Silicon in aluminium with VASP: an affordable defect formation energy

The task

One aluminium atom in an fcc crystal is replaced by silicon, and the formation energy is computed with VASP 6.6.1, PBE and PAW potentials. Each point computes the perfect supercell and the same cell with the substitution, both neutral, unrelaxed and without spin polarisation. The references are the host crystal and elemental silicon in the diamond structure. The target is an energy within 0.03 eV of its converged value at the least cost. That margin is roughly the thermal energy at room temperature, so the error would change a Boltzmann factor there by about a factor of three. Silicon has been added to aluminium interconnects on chips to keep the metal from dissolving silicon out of the contacts.

Plan of the calculations

The intended field is vacancies and electromigration, but the defect here is a substitutional atom. The result therefore bears on the dissolution of silicon, and it supplies no vacancy energy. For two sp elements with soft potentials, a practitioner would guess a moderate cutoff, a smearing near 0.1 eV and a dense mesh. The mesh is likely to limit, because aluminium is a metal with a sharp Fermi surface and the silicon reference does not share its sampling error. Mesh and cell size interact: a larger cell needs fewer k points for equal sampling, so sizes are to be compared at similar density. The mesh is tested first, then the cell size, then the cutoff, and the cheapest combination is confirmed last.

1. Mesh in the 64-atom cell

The start is the 4×4×4 cell with a 2×2×2 mesh, and a 3×3×3 mesh serves as the tighter comparison. These correspond to 8 and 12 divisions of the primitive cell. The cutoff stays at 400 eV and the smearing at 0.1 eV, so that neither should limit. A shift of a few hundredths of an eV is plausible.

Other settings: ENCUT 400 eV; SIGMA 0.1 eV; LREAL Auto; EDIFF 1e-06 eV; supercell 4×4×4.

k mesh  irreducible k points  formation energy of the defect, unrelaxed (eV)  iterations  CPU time  host
2×2×2   3                     0.378                                           31          28 min    A
3×3×3   4                     0.340                                           32          42 min    C

Held in all points of the grid: smearing (ISMEAR) Methfessel-Paxton (1); PREC Accurate; LASPH .TRUE.; NELM 120; ALGO Fast.

Program: VASP 6.6.1. Hardware: 4 MPI ranks on hosts of several kinds (A: Intel Xeon Platinum 8488C (Sapphire Rapids); B: Intel Xeon Platinum 8175M at 2.50GHz (Skylake/Cascade Lake); C: Intel Xeon 6975P-C (Granite Rapids); D: Intel Xeon Platinum 8259CL at 2.50GHz (Skylake/Cascade Lake)) (memory is that of one rank), shared host, where equal work scatters by about 50 % in time. Times and iterations are sums over the 2 runs of a point; sizes are those of its first run, the cell with the defect.

In the order of the rows, peak memory: 0.68, 0.7 GiB; pressure: −0.7, −0.6 GPa. In all rows, plane waves: 19339; bands: 160.

Warnings, from the program or from our checks of its output: the runs of this point ran on different processors; the first run's is named (all rows).

Going from 2×2×2 to 3×3×3 lowers the formation energy by 0.039 eV, to 0.340 eV. The step alone exceeds the tolerance, so the coarser mesh cannot be relied on, and a single step does not show that the finer one is converged. The likely cause is sampling of the Fermi surface: the substitution adds an electron and shifts the levels, so the errors of the two supercells cancel only in part. The finer mesh has four irreducible k points instead of three, which argues for about a third more work per iteration at nearly equal iteration counts. The two times come from different processors and say nothing further about cost.

2. A smaller cell, three meshes

The 27-atom cell is run with 2×2×2, 3×3×3 and 4×4×4 meshes, or 6, 9 and 12 divisions of the primitive cell. The densest matches the sampling of the last point, which isolates the effect of cell size. Cutoff and smearing stay put so that only the mesh varies. An uneven approach to the limit would be no surprise in a metal.

Held in this round: ENCUT 400 eV; SIGMA 0.1 eV; LREAL Auto; EDIFF 1e-06 eV; supercell 3×3×3.

k mesh  plane waves  irreducible k points  formation energy of the defect, unrelaxed (eV)  iterations  CPU time  host
2×2×2   8144         3                     0.718                                           30          2.8 min   D
3×3×3   8154         4                     0.344                                           28          3.3 min   D
4×4×4   8164         8                     0.338                                           27          5.9 min   D

Warnings, from the program or from our checks of its output: the runs of this point ran on different processors; the first run's is named (all rows).

The 2×2×2 mesh fails badly in the 27-atom cell: it lies 0.380 eV above the 4×4×4 mesh, more than the formation energy itself. The 3×3×3 mesh is only 0.006 eV above it, so the sampling error falls away abruptly between 6 and 9 divisions of the primitive cell. With 12 divisions in both, the 27-atom cell gives 0.338 eV and the 64-atom cell 0.340 eV. Cell size therefore hardly matters between these two for an unrelaxed substitution, which is plausible where a metal screens the added charge within a short distance. The 27-atom cell with 3×3×3 is the candidate: it has the same four irreducible k points as the larger cell, but fewer than half its plane waves.

3. How small can the cell be?

Cells of 4, 8 and 18 atoms follow, each with two meshes, so that a size error can be told from a sampling error. Cutoff and smearing are kept for comparison with the 27-atom cell. In the smallest cell the silicon atoms are close neighbours along one axis, and their interaction should show there first.

Other settings: ENCUT 400 eV; SIGMA 0.1 eV; LREAL Auto; EDIFF 1e-06 eV.

supercell  k mesh    plane waves  irreducible k points  formation energy of the defect, unrelaxed (eV)  iterations  CPU time  host
2×2×1      8×8×8     1231         105                   0.451                                           23          2.3 min   A
2×2×1      10×10×10  1230         186                   0.491                                           23          5.1 min   A
2×2×2      4×4×4     2450         8                     0.338                                           24          59 s      B
2×2×2      5×5×5     2428         10                    0.503                                           26          80 s      B
3×3×2      3×3×4     5438         14                    0.380                                           28          4.2 min   A
3×3×2      4×4×5     5458         27                    0.482                                           27          8.8 min   A

In the order of the rows, bands: 14, 14, 20, 20, 46, 46; atoms in the cell: 4, 4, 8, 8, 18, 18; peak memory: 0.19, 0.21, 0.22, 0.22, 0.37, 0.41 GiB; pressure: −3.1, −3.1, −2.0, −1.7, −1.2, −1.1 GPa.

Warnings, from the program or from our checks of its output: the runs of this point ran on different processors; the first run's is named (rows 3, 4).

None of the three smaller cells is settled. In the 8-atom cell the formation energy rises by 0.165 eV from 4×4×4 to 5×5×5, so the agreement of its coarser mesh with the 27-atom cell is accidental. The 18-atom cell shifts by 0.102 eV and the 4-atom cell by 0.040 eV, which leaves size and sampling errors entangled.

This also weakens the previous reading. The 27- and 64-atom cells were compared at the same 12 divisions of the primitive cell, where they may share a sampling error. Their agreement supports the cell size, but not the mesh, and the small step between 9 and 12 divisions could be a coincidence too. The 27-atom cell with 3×3×3 stays a candidate only.

4. Smearing as a probe

The 27-atom cell with 3×3×3 is repeated at smearings of 0.02 and 0.2 eV, on either side of the 0.1 eV already run. Mesh and cutoff are held so that only the occupations change. On an adequate mesh the energy should barely respond; a shift of several hundredths of an eV would expose a sampling error.

Fixed here: ENCUT 400 eV; LREAL Auto; EDIFF 1e-06 eV; supercell 3×3×3; k mesh 3×3×3.

SIGMA    formation energy of the defect, unrelaxed (eV)  iterations  CPU time  host
0.02 eV  0.328                                           28          3.2 min   C
0.2 eV   0.362                                           30          3.5 min   D

Warnings, from the program or from our checks of its output: the runs of this point ran on different processors; the first run's is named (all rows).

The formation energy rises steadily with smearing, from 0.328 eV at 0.02 eV to 0.362 eV at 0.2 eV. Either end lies within 0.02 eV of the value at 0.1 eV, but the full span of 0.034 eV exceeds the tolerance. This is a moderate response, not the near-indifference hoped for, and it does not clear the mesh: an error shared by all three smearings would stay hidden. The doubt is real, because the denser meshes of the three smaller cells gather between 0.48 and 0.50 eV, well above the 27-atom cell. Iterations hardly change, so a wider smearing offers no saving. The value of 0.1 eV is kept as a compromise.

5. Lowering the cutoff

With the 27-atom cell, its 3×3×3 mesh and 0.1 eV smearing held, the cutoff is set to 280, 340 and 650 eV around the 400 eV already run. The silicon reference follows the cutoff, so much of the basis error should cancel. If 280 eV agrees with 650 eV, plane waves can be saved at no loss.

Held in this round: SIGMA 0.1 eV; LREAL Auto; EDIFF 1e-06 eV; supercell 3×3×3; k mesh 3×3×3.

ENCUT   plane waves  formation energy of the defect, unrelaxed (eV)  iterations  CPU time  host
280 eV  4778         0.345                                           28          2 min     C
340 eV  6393         0.344                                           28          2.7 min   C
650 eV  16916        0.344                                           27          5.9 min   C

In the order of the rows, peak memory: 0.31, 0.37, 0.76 GiB.

Warnings, from the program or from our checks of its output: the runs of this point ran on different processors; the first run's is named (all rows).

The cutoff barely matters here: 280 eV lies 0.001 eV above 650 eV, and 340 and 400 eV match the latter to the printed digits. The basis errors of the two supercells and the silicon reference either cancel almost completely or are small to begin with, which is plausible for two elements with soft potentials. At 280 eV the cell needs 4778 plane waves against 16916 at 650 eV, with nearly the same number of iterations, so the saving is real whatever the hosts do to the times.

The candidate becomes the 27-atom cell with 3×3×3 and 280 eV. The flat response to the cutoff does nothing to settle the doubt about the mesh, since all four cutoffs share the same k points.

6. Checks around the candidate

Three points test what the candidate still takes for granted. One combines 650 eV with the 4×4×4 mesh, to see whether the two small shifts simply add. The others return to 400 eV and 3×3×3, where exact projection in reciprocal space probes the real-space operators, and a looser EDIFF of 1e-04 eV may save iterations.

Other settings: SIGMA 0.1 eV; supercell 3×3×3.

ENCUT   LREAL    EDIFF     k mesh  plane waves  irreducible k points  formation energy of the defect, unrelaxed (eV)  iterations  CPU time  host
650 eV  Auto     1e-06 eV  4×4×4   16920        8                     0.338                                           27          15 min    C
400 eV  .FALSE.  1e-06 eV  3×3×3   8154         4                     0.344                                           28          2.9 min   C
400 eV  Auto     1e-04 eV  3×3×3   8154         4                     0.344                                           20          2.5 min   D

In the order of the rows, peak memory: 0.84, 0.43, 0.41 GiB.

Warnings, from the program or from our checks of its output: the runs of this point ran on different processors; the first run's is named (all rows).

The converged value itself is in doubt, because no mesh beyond 12 divisions of the primitive cell was tested in the 27- or 64-atom cell. The smaller cells gave up to 0.50 eV on their denser meshes, and whether size or sampling causes that gap is unexplained.

Within the 27-atom cell, the shifts from cutoff and mesh are small and add up: 280 eV with 3×3×3 lies about 0.007 eV above 650 eV with 4×4×4. Exact projection changes nothing in the printed digits. Nor does the looser EDIFF, which cuts the iterations from 28 to 20 at 400 eV.

Adopted is the 27-atom cell with 3×3×3, 280 eV, 0.1 eV smearing and EDIFF 1e-06 eV, at 0.345 eV. The looser threshold was not run at 280 eV; the two together would probably be cheaper still. It meets the tolerance against the densest mesh of its own cell; agreement with the true limit of dense sampling is not established.

Extrapolation before the check

The mesh series swings too much for a fit: in the 27-atom cell the steps are −0.374 and −0.006 eV, and their ratio of about 0.02 is too abrupt to extrapolate. The centre is therefore the mean of the densest meshes in the two largest cells, (0.338 + 0.340)/2 ≈ 0.34 eV. The error bar adds the last mesh step of the 64-atom cell to the span over smearing, 0.039 + 0.034 ≈ 0.07 eV. The cutoff adds only 0.001 eV.

The estimate is 0.34 ± 0.07 eV. The smaller cells, at 0.48 to 0.50 eV on their denser meshes, lie outside the bar; their excess may stem from cell size or from their own meshes, so the true value could lie either way.

How the choice holds up

Withheld until this point were a reference run, and the rest of a grid of 45 points, of which 19 were used above.

               ENCUT   EDIFF     supercell  plane waves  bands  formation energy of the defect, unrelaxed (eV)  iterations  CPU time  host
reference run  650 eV  1e-07 eV  4×4×4      40011        160    0.340                                           36          54 min    A
adopted        280 eV  1e-06 eV  3×3×3      4778         68     0.345, +0.005                                   28          2 min     C

Alike in these rows: SIGMA 0.1 eV; LREAL Auto; k mesh 3×3×3.

After each value stands its deviation from the reference run. Against it the adopted point is off by less than the tolerance. 19 of the 45 points lie within the tolerance. The grid point whose settings come closest to the reference's (it has EDIFF 1e-06 eV, supercell 3×3×3, k mesh 4×4×4) differs from it by −0.002 eV. How fast the result still moves near the reference (in brackets, settings that differ from the reference): k mesh from 3×3×3 to 4×4×4 (at EDIFF 1e-06 eV, supercell 3×3×3): −0.006 eV; supercell from 3×3×3 to 4×4×4 (at ENCUT 400 eV, EDIFF 1e-06 eV): +0.002 eV. All points used took 2.4 h of CPU time.

Conclusion

The adopted settings suit a quick unrelaxed substitution energy of silicon in aluminium, but not vacancy energies, nor any use that needs the dense-sampling limit assured to 0.03 eV. The reference cannot assure it either: its 3×3×3 mesh in the 64-atom cell is the densest tried there, and the step from 2×2×2 was −0.039 eV. The −0.006 eV quoted for the mesh near the reference comes from the 27-atom cell and reassures too much. The +0.002 eV for the supercell includes a change of mesh from 4×4×4 to 3×3×3, which keeps the density equal; at a fixed 3×3×3 mesh the step is −0.004 eV.

Against that reference the adopted point is off by +0.005 eV, with 4778 plane waves instead of 40011. The estimate of 0.34 ± 0.07 eV contains the reference value of 0.340 eV, but this tests little, since the reference has the cell and mesh of one of the two points averaged.

Sampling limited the accuracy throughout. A 2×2×2 mesh is off by +0.378 eV with 27 atoms and by +0.038 eV with 64, but these are 6 and 8 divisions of the primitive cell, so the contrast is not an effect of cell size alone. Agreement between cells proves little, since at 1×1×1 these two differ by only 0.002 eV while both are wrong by about 0.6 eV.

The cutoff was tested further than needed; it hardly matters in any cell where it was varied. The 8-atom cell with 4×4×4 and 280 eV looks cheaper and deviates by only −0.001 eV, but that pass is accidental: at 400 eV, 5×5×5 is off by +0.163 eV. Over the full grid the smaller cells swing up and down with the mesh. At 6 and 8 divisions the 8-atom cell lies 0.03 to 0.04 eV below a larger cell of equal density, so its high value on the densest mesh points to sampling, without proving it.
